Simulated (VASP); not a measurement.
A run of VASP 6.6.1:

File INCAR:

```
  ALGO = Fast
  EDIFF = 1E-6
  ENCUT = 400
  GGA = PE
  ISIF = 2
  ISMEAR = 0
  LASPH = True
  LCHARG = False
  LREAL = False
  LWAVE = False
  NELM = 60
  PREC = Accurate
  SIGMA = 0.02
```

Contents of KPOINTS:

```
k-points
0
Gamma
  4 4 4
```

Contents of POSCAR:

```
YTe
1.0
    4.1090938522      0.0000000000      0.0000000000
   -2.0545469261      3.5585796626      0.0000000000
    0.0000000000      0.0000000000      4.0616660100
Te Y
1 1
Direct
    0.3333333333      0.6666666667      0.5000000000
    0.0000000000      0.0000000000      0.0000000000
```

Potentials or basis: VASP PAW PBE potentials, release 64 (Te_GW, Y_sv_GW).

Launch:

```console
$ cat potpaw_PBE.64/Te_GW/POTCAR potpaw_PBE.64/Y_sv_GW/POTCAR > POTCAR
$ mpirun -np 1 vasp_std > vasp.out
```

Hardware: 1 thread of Intel(R) Xeon(R) Platinum 8259CL CPU @ 2.50GHz (Skylake/Cascade Lake), with other jobs on the host.

Problem. Estimate the wall time of this run.

Solution. It took 19 s on 1 thread of Intel(R) Xeon(R) Platinum 8259CL CPU @ 2.50GHz (Skylake/Cascade Lake), on a shared host, peak memory 0.16 GiB. Counts: scf iterations 23, k points 12.
